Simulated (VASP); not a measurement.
# BaNbNO2 (P4/mmm) in VASP: further runs, part 2 of 2

VASP 6.6.1.

### 3 Single point, PBEsol

This run uses another cell than the first one, of 15.58 Å³/atom.

The input, INCAR:

```
SYSTEM = BaNbNO2
  PREC = Accurate
  ENCUT = 520
  EDIFF = 1E-7
  ISMEAR = -1
  SIGMA = 0.1
  LREAL = .False.
  LASPH = .True.
  NELM = 60
  ALGO = Normal
  ISIF = 2
  LWAVE = .False.
  LCHARG = .False.
  GGA = PS
  NBANDS = 28
```

The input, KPOINTS:

```
Automatic mesh
0
Gamma
  6 6 6
  0 0 0
```

The input, POSCAR:

```
BaNbNO2
1.0
    4.2773338330      0.0000000000      0.0000000000
    0.0000000000      4.2773338330      0.0000000000
    0.0000000000      0.0000000000      4.2590815498
Ba Nb N O
1 1 1 2
Direct
    0.0000000000      0.0000000000      0.0000000000
    0.5000000000      0.5000000000      0.5000000000
    0.5000000000      0.5000000000      0.0000000000
    0.0000000000      0.5000000000      0.5000000000
    0.5000000000      0.0000000000      0.5000000000
```

Potentials or basis: VASP PAW PBE potentials, release 64 (Ba_sv, Nb_sv, N, O).

Run with:

```console
$ cat potpaw_PBE.64/Ba_sv/POTCAR potpaw_PBE.64/Nb_sv/POTCAR potpaw_PBE.64/N/POTCAR potpaw_PBE.64/O/POTCAR > POTCAR
$ mpirun -np 1 vasp_std > vasp.out
```

OUTCAR:

```text
SYSTEM = BaNbNO2
   PREC = Accurate
   ENCUT = 520
   EDIFF = 1E-7
   ISMEAR = -1
   LREAL = .False.
   LASPH = .True.
   NELM = 60
   ISIF = 2
   GGA = PS

 ion  position               nearest neighbor table
   1  0.000  0.000  0.000-   4 3.02   5 3.02   4 3.02   5 3.02   4 3.02   4 3.02   5 3.02   5 3.02
                             3 3.02   3 3.02   3 3.02   3 3.02   2 3.70   2 3.70   2 3.70   2 3.70
   2  0.500  0.500  0.500-   3 2.13   3 2.13   5 2.14   4 2.14   5 2.14   4 2.14   1 3.70   1 3.70
                             1 3.70   1 3.70   1 3.70   1 3.70   1 3.70   1 3.70
   3  0.500  0.500  0.000-   2 2.13   2 2.13   1 3.02   1 3.02   1 3.02   1 3.02
   4  0.000  0.500  0.500-   2 2.14   2 2.14   1 3.02   1 3.02   1 3.02   1 3.02
   5  0.500  0.000  0.500-   2 2.14   2 2.14   1 3.02   1 3.02   1 3.02   1 3.02

  LATTYP: Found a simple tetragonal cell.
 ALAT       =     4.2773338330
 C/A-ratio  =     0.9957327897

  Lattice vectors:

 A1 = (   4.2773338330,   0.0000000000,   0.0000000000)
 A2 = (   0.0000000000,   4.2773338330,   0.0000000000)
 A3 = (   0.0000000000,   0.0000000000,   4.2590815498)

Analysis of symmetry for initial positions (statically):
=====================================================================
 Subroutine PRICEL returns:
 Original cell was already a primitive cell.

 Routine SETGRP: Setting up the symmetry group for a
 simple tetragonal supercell.

 Subroutine GETGRP returns: Found 16 space group operations
 (whereof 16 operations were pure point group operations)
 out of a pool of 16 trial point group operations.

The static configuration has the point symmetry D_4h.

Analysis of symmetry for dynamics (positions and initial velocities):
=====================================================================
 Subroutine PRICEL returns:
 Original cell was already a primitive cell.

 Routine SETGRP: Setting up the symmetry group for a
 simple tetragonal supercell.

 Subroutine GETGRP returns: Found 16 space group operations
 (whereof 16 operations were pure point group operations)
 out of a pool of 16 trial point group operations.

The dynamic configuration has the point symmetry D_4h.

 Subroutine INISYM returns: Found 16 space group operations
 (whereof 16 operations are pure point group operations),
 and found     1 'primitive' translations

----------------------------------------------------------------------------------------

                                     Primitive cell

  volume of cell :      77.9224

  direct lattice vectors                    reciprocal lattice vectors
     4.277333833  0.000000000  0.000000000     0.233790496  0.000000000  0.000000000
     0.000000000  4.277333833  0.000000000     0.000000000  0.233790496  0.000000000
     0.000000000  0.000000000  4.259081550     0.000000000  0.000000000  0.234792405

  length of vectors
     4.277333833  4.277333833  4.259081550     0.233790496  0.233790496  0.234792405

  position of ions in fractional coordinates (direct lattice)
     0.000000000  0.000000000  0.000000000
     0.500000000  0.500000000  0.500000000
     0.500000000  0.500000000  0.000000000
     0.000000000  0.500000000  0.500000000
     0.500000000  0.000000000  0.500000000

  ion indices of the primitive-cell ions
   primitive index   ion index
                 1           1
[... 32 lines left out ...]
            Coordinates               Weight
  0.000000  0.000000  0.000000      1.000000
  0.166667  0.000000  0.000000      4.000000
  0.333333  0.000000  0.000000      4.000000
  0.500000  0.000000  0.000000      2.000000
  0.166667  0.166667  0.000000      4.000000
  0.333333  0.166667  0.000000      8.000000
[... 16 lines left out ...]
  0.333333  0.000000  0.333333      8.000000
  0.500000  0.000000  0.333333      4.000000
 [... further k-points ...]
   k-points           NKPTS =     40   k-points in BZ     NKDIM =     40   number of bands    NBANDS=     28
   number of dos      NEDOS =    301   number of ions     NIONS =      5
   total plane-waves  NPLWV =  32768
   dimension x,y,z NGX =    32 NGY =   32 NGZ =   32
   dimension x,y,z NGXF=    64 NGYF=   64 NGZF=   64
   ions per type =               1   1   1   2
   NGX,Y,Z   is equivalent  to a cutoff of  12.44, 12.44, 12.49 a.u.
   NGXF,Y,Z  is equivalent  to a cutoff of  24.87, 24.87, 24.98 a.u.
 SYSTEM =  BaNbNO2
   PREC   = accura    normal or accurate (medium, high low for compatibility)
   ISTART =      0    job   : 0-new  1-cont  2-samecut
   ICHARG =      2    charge: 1-file 2-atom 10-const
   ISPIN  =      1    spin polarized calculation?
   LNONCOLLINEAR =      F non collinear calculations
   LSORBIT =      F    spin-orbit coupling
   LASPH  =      T    aspherical Exc in radial PAW
   ENCUT  =  520.0 eV  38.22 Ry    6.18 a.u.   7.95  7.95  7.92*2*pi/ulx,y,z
   NELM   =     60;   NELMIN=  2; NELMDL= -5     # of ELM steps
   EDIFF  = 0.1E-06   stopping-criterion for ELM
   LREAL  =      F    real-space projection
   EDIFFG = 0.1E-05   stopping-criterion for IOM
   NSW    =      0    number of steps for IOM
   IBRION =     -1    ionic relax: 0-MD 1-quasi-New 2-CG
   NFREE  =      0    steps in history (QN), initial steepest desc. (CG)
   ISIF   =      2    stress and relaxation
   ISYM   =      2    0-nonsym 1-usesym 2-fastsym
   POTIM  = 0.5000    time-step for ionic-motion
   TEBEG  =    0.0;   TEEND  =   0.0 temperature during run
   PSTRESS=    0.0 pullay stress
   NELECT =      40.0000    total number of electrons
   NUPDOWN=      -1.0000    fix difference up-down
   EMIN   =  10.00;   EMAX   =-10.00  energy-range for DOS
   EFERMI =   0.00;   METHOD = LEGACY
   ISMEAR =    -1;   SIGMA  =   0.10  broadening in eV -4-tet -1-fermi 0-gaus
   EFERMI_NEDOS =   21; number of points for ismear=-14 and -15
   IALGO  =     38    algorithm
   IMIX   =      4    mixing-type and parameters
     AMIX     =   0.40;   BMIX     =  1.00
     AMIX_MAG =   1.60;   BMIX_MAG =  1.00
  volume/ion in A,a.u.               =      15.58       105.17
  Fermi-wavevector in a.u.,A,eV,Ry     =   1.310813  2.477077 23.377949  1.718231
  Thomas-Fermi vector in A             =   2.441318
   LORBIT       =      0    0 simple, 1 ext, 2 COOP (PROOUT), +10 PAW based schemes
   GGA     = PS    functional components
   LHFCALC =     F    Hartree Fock is set to
   AEXX    =    0.0000 exact exchange contribution
   IVDW    =     0    specifies the selected vdW correction
   LEPSILON=     F    determine dielectric tensor
   LRPA    =     F    only Hartree local field effects (RPA)
 non-spin polarized calculation
  energy-cutoff  :      520.00
  volume of cell :       77.92
 maximum number of plane-waves:      2176
 NGX is ok and might be reduce to    32
   NGX = 15   NGY = 15   NGZ = 15

 number of electron      39.9999985 magnetization

 Free energy of the ion-electron system (eV)
  ---------------------------------------------------
  ext. energy  EPLUGINS =         0.00000000
  ---------------------------------------------------
  free energy    TOTEN  =       -42.94125741 eV

  energy without entropy =      -42.92348669  energy(sigma->0) =      -42.93237205

 E-fermi :   4.5153     XC(G=0): -10.8480

 val. band max:        4.5027475430   @ k =   0.0000   0.0000   0.0000
 cond. band min:       4.5463367033   @ k =   0.0000   0.0000   0.1667
 fundamental gap:      0.0435891603
 Fermi energy:         4.5152797015

 k-point     1 :       0.0000    0.0000    0.0000
  band No.  band energies     occupation
      1     -51.4164      2.00000
      2     -27.5277      2.00000
      3     -27.5277      2.00000
      4     -27.2115      2.00000
      5     -21.8720      2.00000
      6     -13.3418      2.00000
[... 733 lines left out ...]
     27      11.3299      0.00000
     28      11.5021      0.00000

 [... further k-points ...]

------------------------ aborting loop because EDIFF is reached ----------------------------------------

  FORCE on cell =-STRESS in cart. coord.  units (eV):
  Direction    XX          YY          ZZ          XY          YZ          ZX
  --------------------------------------------------------------------------------------
  -------------------------------------------------------------------------------------
  Total       -8.6339564     -8.6339564     -9.1340992      0.0000000     -0.0000000      0.0000000
  in kB     -177.5244538   -177.5244538   -187.8079857      0.0000000     -0.0000000      0.0000000
  external PRESSURE =    -180.9522977 kB  Pullay stress =       0.0000000 kB

 VOLUME and BASIS-vectors are now :
 -----------------------------------------------------------------------------
  energy-cutoff  :      520.00
  volume of cell :       77.92
      direct lattice vectors                 reciprocal lattice vectors
     4.277333833  0.000000000  0.000000000     0.233790496  0.000000000  0.000000000
     0.000000000  4.277333833  0.000000000     0.000000000  0.233790496  0.000000000
     0.000000000  0.000000000  4.259081550     0.000000000  0.000000000  0.234792405

 POSITION                                       TOTAL-FORCE (eV/Angst)
 -----------------------------------------------------------------------------------
      0.00000      0.00000      0.00000         0.000000      0.000000      0.000000
      2.13867      2.13867      2.12954         0.000000      0.000000      0.000000
      2.13867      2.13867      0.00000         0.000000      0.000000      0.000000
      0.00000      2.13867      2.12954         0.000000      0.000000      0.000000
      2.13867      0.00000      2.12954         0.000000      0.000000      0.000000
 -----------------------------------------------------------------------------------
    total drift:                                0.000000     -0.000000     -0.000000

  FREE ENERGIE OF THE ION-ELECTRON SYSTEM (eV)
  ---------------------------------------------------
  free  energy   TOTEN  =       -42.9412574134 eV

  energy  without entropy=      -42.9234866941  energy(sigma->0) =      -42.93237205
```

OSZICAR:

```text
N       E                     dE             d eps       ncg     rms          rms(c)
DAV:   1     0.331699351285E+03    0.33170E+03   -0.21632E+04  2240   0.140E+03
DAV:   2    -0.251169101907E+02   -0.35682E+03   -0.34557E+03  2880   0.423E+02
DAV:   3    -0.511204718359E+02   -0.26004E+02   -0.25801E+02  3448   0.101E+02
DAV:   4    -0.522858173526E+02   -0.11653E+01   -0.11628E+01  3656   0.187E+01
DAV:   5    -0.523071181423E+02   -0.21301E-01   -0.21296E-01  3080   0.206E+00    0.175E+01
DAV:   6    -0.440192798635E+02    0.82878E+01   -0.66168E+01  3212   0.404E+01    0.104E+01
DAV:   7    -0.432393709798E+02    0.77991E+00   -0.14989E+01  3200   0.177E+01    0.456E+00
DAV:   8    -0.429889785926E+02    0.25039E+00   -0.93820E-01  3484   0.525E+00    0.270E+00
DAV:   9    -0.429900410631E+02   -0.10625E-02   -0.77836E-01  3796   0.481E+00    0.169E+00
DAV:  10    -0.429457934838E+02    0.44248E-01   -0.47587E-01  3228   0.330E+00    0.641E-01
DAV:  11    -0.429412201730E+02    0.45733E-02   -0.35571E-02  3248   0.102E+00    0.969E-02
DAV:  12    -0.429412907371E+02   -0.70564E-04   -0.12934E-03  3180   0.223E-01    0.682E-02
DAV:  13    -0.429412527218E+02    0.38015E-04   -0.44923E-04  3544   0.126E-01    0.162E-02
DAV:  14    -0.429412572095E+02   -0.44877E-05   -0.28196E-05  3368   0.291E-02    0.528E-03
DAV:  15    -0.429412578947E+02   -0.68526E-06   -0.41880E-06  3224   0.100E-02    0.373E-03
DAV:  16    -0.429412574485E+02    0.44620E-06   -0.16108E-06  3152   0.620E-03    0.996E-04
DAV:  17    -0.429412574134E+02    0.35112E-07   -0.13800E-07  1716   0.250E-03
   1 F= -.42941257E+02 E0= -.42932372E+02  d E =-.177707E-01
```

stdout:

```text
POSCAR found type information on POSCAR BaNbN O
 POSCAR found :  4 types and       5 ions
 scaLAPACK will be used
 -----------------------------------------------------------------------------
|                                                                             |
|                                                                             |
|     You enforced a specific xc type in the INCAR file but a different       |
|     I HOPE YOU KNOW WHAT YOU ARE DOING!                                     |
|                                                                             |
 -----------------------------------------------------------------------------

 LDA part: xc-table for (Slater+PW92), standard interpolation
 POSCAR, INCAR and KPOINTS ok, starting setup
 FFT: planning ... GRIDC
 FFT: planning ... GRID_SOFT
 FFT: planning ... GRID
 WAVECAR not read
 entering main loop
```

Wall time 60 s (1 thread of Intel Xeon Platinum 8259CL at 2.50GHz (Skylake/Cascade Lake), shared host); peak memory 0.24 GiB.

What came out:

| Quantity | Value |
| --- | --- |
| Free energy | -42.9413 eV |
| Pressure | -18.1 GPa |
| Band gap on the k mesh | 0.04 eV |

Stress tensor (GPa, compression positive):
```
-17.75   0.00   0.00
  0.00 -17.75   0.00
  0.00   0.00 -18.78
```

Levels at points of the mesh, in eV from the valence-band top:
| k point | band 17 | band 18 | band 19 | band 20 | band 21 | band 22 | band 23 | band 24 |
| --- | --- | --- | --- | --- | --- | --- | --- | --- |
| (0.00, 0.00, 0.00) | -2.24 | -0.17 | -0.17 | 0.00 | 0.04 | 0.23 | 0.23 | 2.88 |
| (0.50, 0.00, 0.00) | -3.21 | -1.46 | -0.84 | -0.21 | 0.42 | 2.10 | 2.28 | 3.40 |
| (0.50, 0.50, 0.00) | -1.71 | -0.54 | -0.40 | -0.40 | 2.31 | 2.31 | 2.84 | 5.11 |
| (0.00, 0.00, 0.50) | -2.36 | -2.36 | -2.06 | -2.06 | 0.23 | 2.95 | 3.47 | 3.47 |
| (0.50, 0.00, 0.50) | -2.73 | -2.54 | -2.38 | -0.35 | 2.12 | 3.37 | 3.40 | 3.69 |
| (0.50, 0.50, 0.50) | -3.72 | -1.65 | -0.19 | -0.19 | 3.04 | 3.90 | 3.90 | 4.48 |

Caveat: the cell stands under tension; the smearing spreads over this small gap; semilocal functionals underestimate gaps, and a narrow one can read as zero; the PAW data sets were made with another functional, which shifts forces and pressure a little; spin-orbit coupling is left out, which moves the levels of the heavy elements. A k mesh can miss the band edges.

### 4 Single point, PBEsol

This run uses another cell than the first one, of 16.16 Å³/atom.

INCAR, as its differences from that of step 3:

```diff
@@ -3,3 +3,3 @@
   ENCUT = 520
-  EDIFF = 1E-7
+  EDIFF = 1E-6
   ISMEAR = -1
```

KPOINTS is that of step 3.

POSCAR, as its differences from that of step 3:

```diff
@@ -2,5 +2,5 @@
 1.0
-    4.2773338330      0.0000000000      0.0000000000
-    0.0000000000      4.2773338330      0.0000000000
-    0.0000000000      0.0000000000      4.2590815498
+    4.3295015821      0.0000000000      0.0000000000
+    0.0000000000      4.3295015821      0.0000000000
+    0.0000000000      0.0000000000      4.3110266881
 Ba Nb N O
```

Potentials or basis: VASP PAW PBE potentials, release 64 (Ba_sv, Nb_sv, N, O).

Run with:

```console
$ cat potpaw_PBE.64/Ba_sv/POTCAR potpaw_PBE.64/Nb_sv/POTCAR potpaw_PBE.64/N/POTCAR potpaw_PBE.64/O/POTCAR > POTCAR
$ mpirun -np 1 vasp_std > vasp.out
```

OUTCAR:

```text
SYSTEM = BaNbNO2
   PREC = Accurate
   ENCUT = 520
   EDIFF = 1E-6
   ISMEAR = -1
   LREAL = .False.
   LASPH = .True.
   NELM = 60
   ISIF = 2
   GGA = PS

 ion  position               nearest neighbor table
   1  0.000  0.000  0.000-   4 3.05   5 3.05   4 3.05   5 3.05   4 3.05   4 3.05   5 3.05   5 3.05
                             3 3.06   3 3.06   3 3.06   3 3.06   2 3.74   2 3.74   2 3.74   2 3.74
   2  0.500  0.500  0.500-   3 2.16   3 2.16   5 2.16   4 2.16   5 2.16   4 2.16   1 3.74   1 3.74
                             1 3.74   1 3.74   1 3.74   1 3.74   1 3.74   1 3.74
   3  0.500  0.500  0.000-   2 2.16   2 2.16   1 3.06   1 3.06   1 3.06   1 3.06
   4  0.000  0.500  0.500-   2 2.16   2 2.16   1 3.05   1 3.05   1 3.05   1 3.05
   5  0.500  0.000  0.500-   2 2.16   2 2.16   1 3.05   1 3.05   1 3.05   1 3.05
[... 949 lines left out ...]
  Total      -10.5663174    -10.5663174    -11.3159515      0.0000000     -0.0000000      0.0000000
  in kB     -209.4969566   -209.4969566   -224.3598503      0.0000000     -0.0000000      0.0000000
  external PRESSURE =    -214.4512545 kB  Pullay stress =       0.0000000 kB

 VOLUME and BASIS-vectors are now :
 -----------------------------------------------------------------------------
  energy-cutoff  :      520.00
  volume of cell :       80.81
      direct lattice vectors                 reciprocal lattice vectors
     4.329501582  0.000000000  0.000000000     0.230973469  0.000000000  0.000000000
     0.000000000  4.329501582  0.000000000     0.000000000  0.230973469  0.000000000
     0.000000000  0.000000000  4.311026688     0.000000000  0.000000000  0.231963305

 POSITION                                       TOTAL-FORCE (eV/Angst)
 -----------------------------------------------------------------------------------
      0.00000      0.00000      0.00000         0.000000      0.000000      0.000000
      2.16475      2.16475      2.15551         0.000000      0.000000      0.000000
      2.16475      2.16475      0.00000         0.000000      0.000000      0.000000
      0.00000      2.16475      2.15551         0.000000      0.000000      0.000000
      2.16475      0.00000      2.15551         0.000000      0.000000      0.000000
 -----------------------------------------------------------------------------------
    total drift:                                0.000000     -0.000000     -0.000000

  FREE ENERGIE OF THE ION-ELECTRON SYSTEM (eV)
  ---------------------------------------------------
  free  energy   TOTEN  =       -42.5864553236 eV

  energy  without entropy=      -42.5676965080  energy(sigma->0) =      -42.57707592
```

OSZICAR:

```text
N       E                     dE             d eps       ncg     rms          rms(c)
DAV:   1     0.329463369835E+03    0.32946E+03   -0.21474E+04  2240   0.139E+03
DAV:   2    -0.249197539109E+02   -0.35438E+03   -0.34192E+03  2912   0.416E+02
DAV:   3    -0.507733220819E+02   -0.25854E+02   -0.25628E+02  3352   0.102E+02
DAV:   4    -0.520896675209E+02   -0.13163E+01   -0.13133E+01  3664   0.204E+01
DAV:   5    -0.521111190395E+02   -0.21452E-01   -0.21447E-01  3156   0.202E+00    0.173E+01
DAV:   6    -0.438769403986E+02    0.82342E+01   -0.70222E+01  3176   0.400E+01    0.110E+01
DAV:   7    -0.429680398347E+02    0.90890E+00   -0.18227E+01  3176   0.189E+01    0.466E+00
DAV:   8    -0.426658397298E+02    0.30220E+00   -0.99419E-01  3388   0.534E+00    0.282E+00
DAV:   9    -0.426633017323E+02    0.25380E-02   -0.13085E+00  3628   0.578E+00    0.212E+00
DAV:  10    -0.425897075918E+02    0.73594E-01   -0.66095E-01  3236   0.377E+00    0.622E-01
DAV:  11    -0.425863671101E+02    0.33405E-02   -0.34527E-02  3044   0.105E+00    0.103E-01
DAV:  12    -0.425865110731E+02   -0.14396E-03   -0.16854E-03  3312   0.245E-01    0.747E-02
DAV:  13    -0.425864817864E+02    0.29287E-04   -0.17817E-04  3600   0.957E-02    0.426E-02
DAV:  14    -0.425864544387E+02    0.27348E-04   -0.21300E-04  3512   0.630E-02    0.641E-03
DAV:  15    -0.425864553236E+02   -0.88495E-06   -0.54569E-06  2948   0.152E-02
   1 F= -.42586455E+02 E0= -.42577076E+02  d E =-.187588E-01
```

It took 56 s on 1 thread of Intel Xeon Platinum 8259CL at 2.50GHz (Skylake/Cascade Lake), shared host; peak memory 0.24 GiB.

Results:

```
Free energy            : -42.5865 eV
Pressure               : -21.4 GPa
Band gap on the k mesh : 0.09 eV
```

Caveat: the cell stands under tension; the smearing spreads over this small gap; semilocal functionals underestimate gaps, and a narrow one can read as zero; the PAW data sets were made with another functional, which shifts forces and pressure a little; spin-orbit coupling is left out, which moves the levels of the heavy elements. A k mesh can miss the band edges.

### 5 Overview

| cell | gap on the mesh (eV) | pressure (GPa) |
| --- | --- | --- |
| a = 4.224, b = 4.224, c = 4.206 Å, 5 atoms | none | -13.9 |
| a = 4.277, b = 4.277, c = 4.259 Å, 5 atoms | 0.04 | -18.1 |
| a = 4.330, b = 4.330, c = 4.311 Å, 5 atoms | 0.09 | -21.4 |

Alike in all rows: task single point; level PBEsol; potentials or basis VASP PAW PBE potentials, release 64 (Ba_sv, Nb_sv, N, O); no spin polarisation; k mesh 6 × 6 × 6; cutoff (eV) 520; smearing fermi-dirac 0.1 eV.

Caveats: the cell stands under tension; the PAW data sets were made with another functional, which shifts forces and pressure a little; spin-orbit coupling is left out, which moves the levels of the heavy elements; the smearing spreads over this small gap (at least some runs); semilocal functionals underestimate gaps, and a narrow one can read as zero (at least some runs).

Absolute energies hang on the potentials; compare differences alone.

The gap in the log of VASP goes by the Fermi energy; the results here count the filled bands.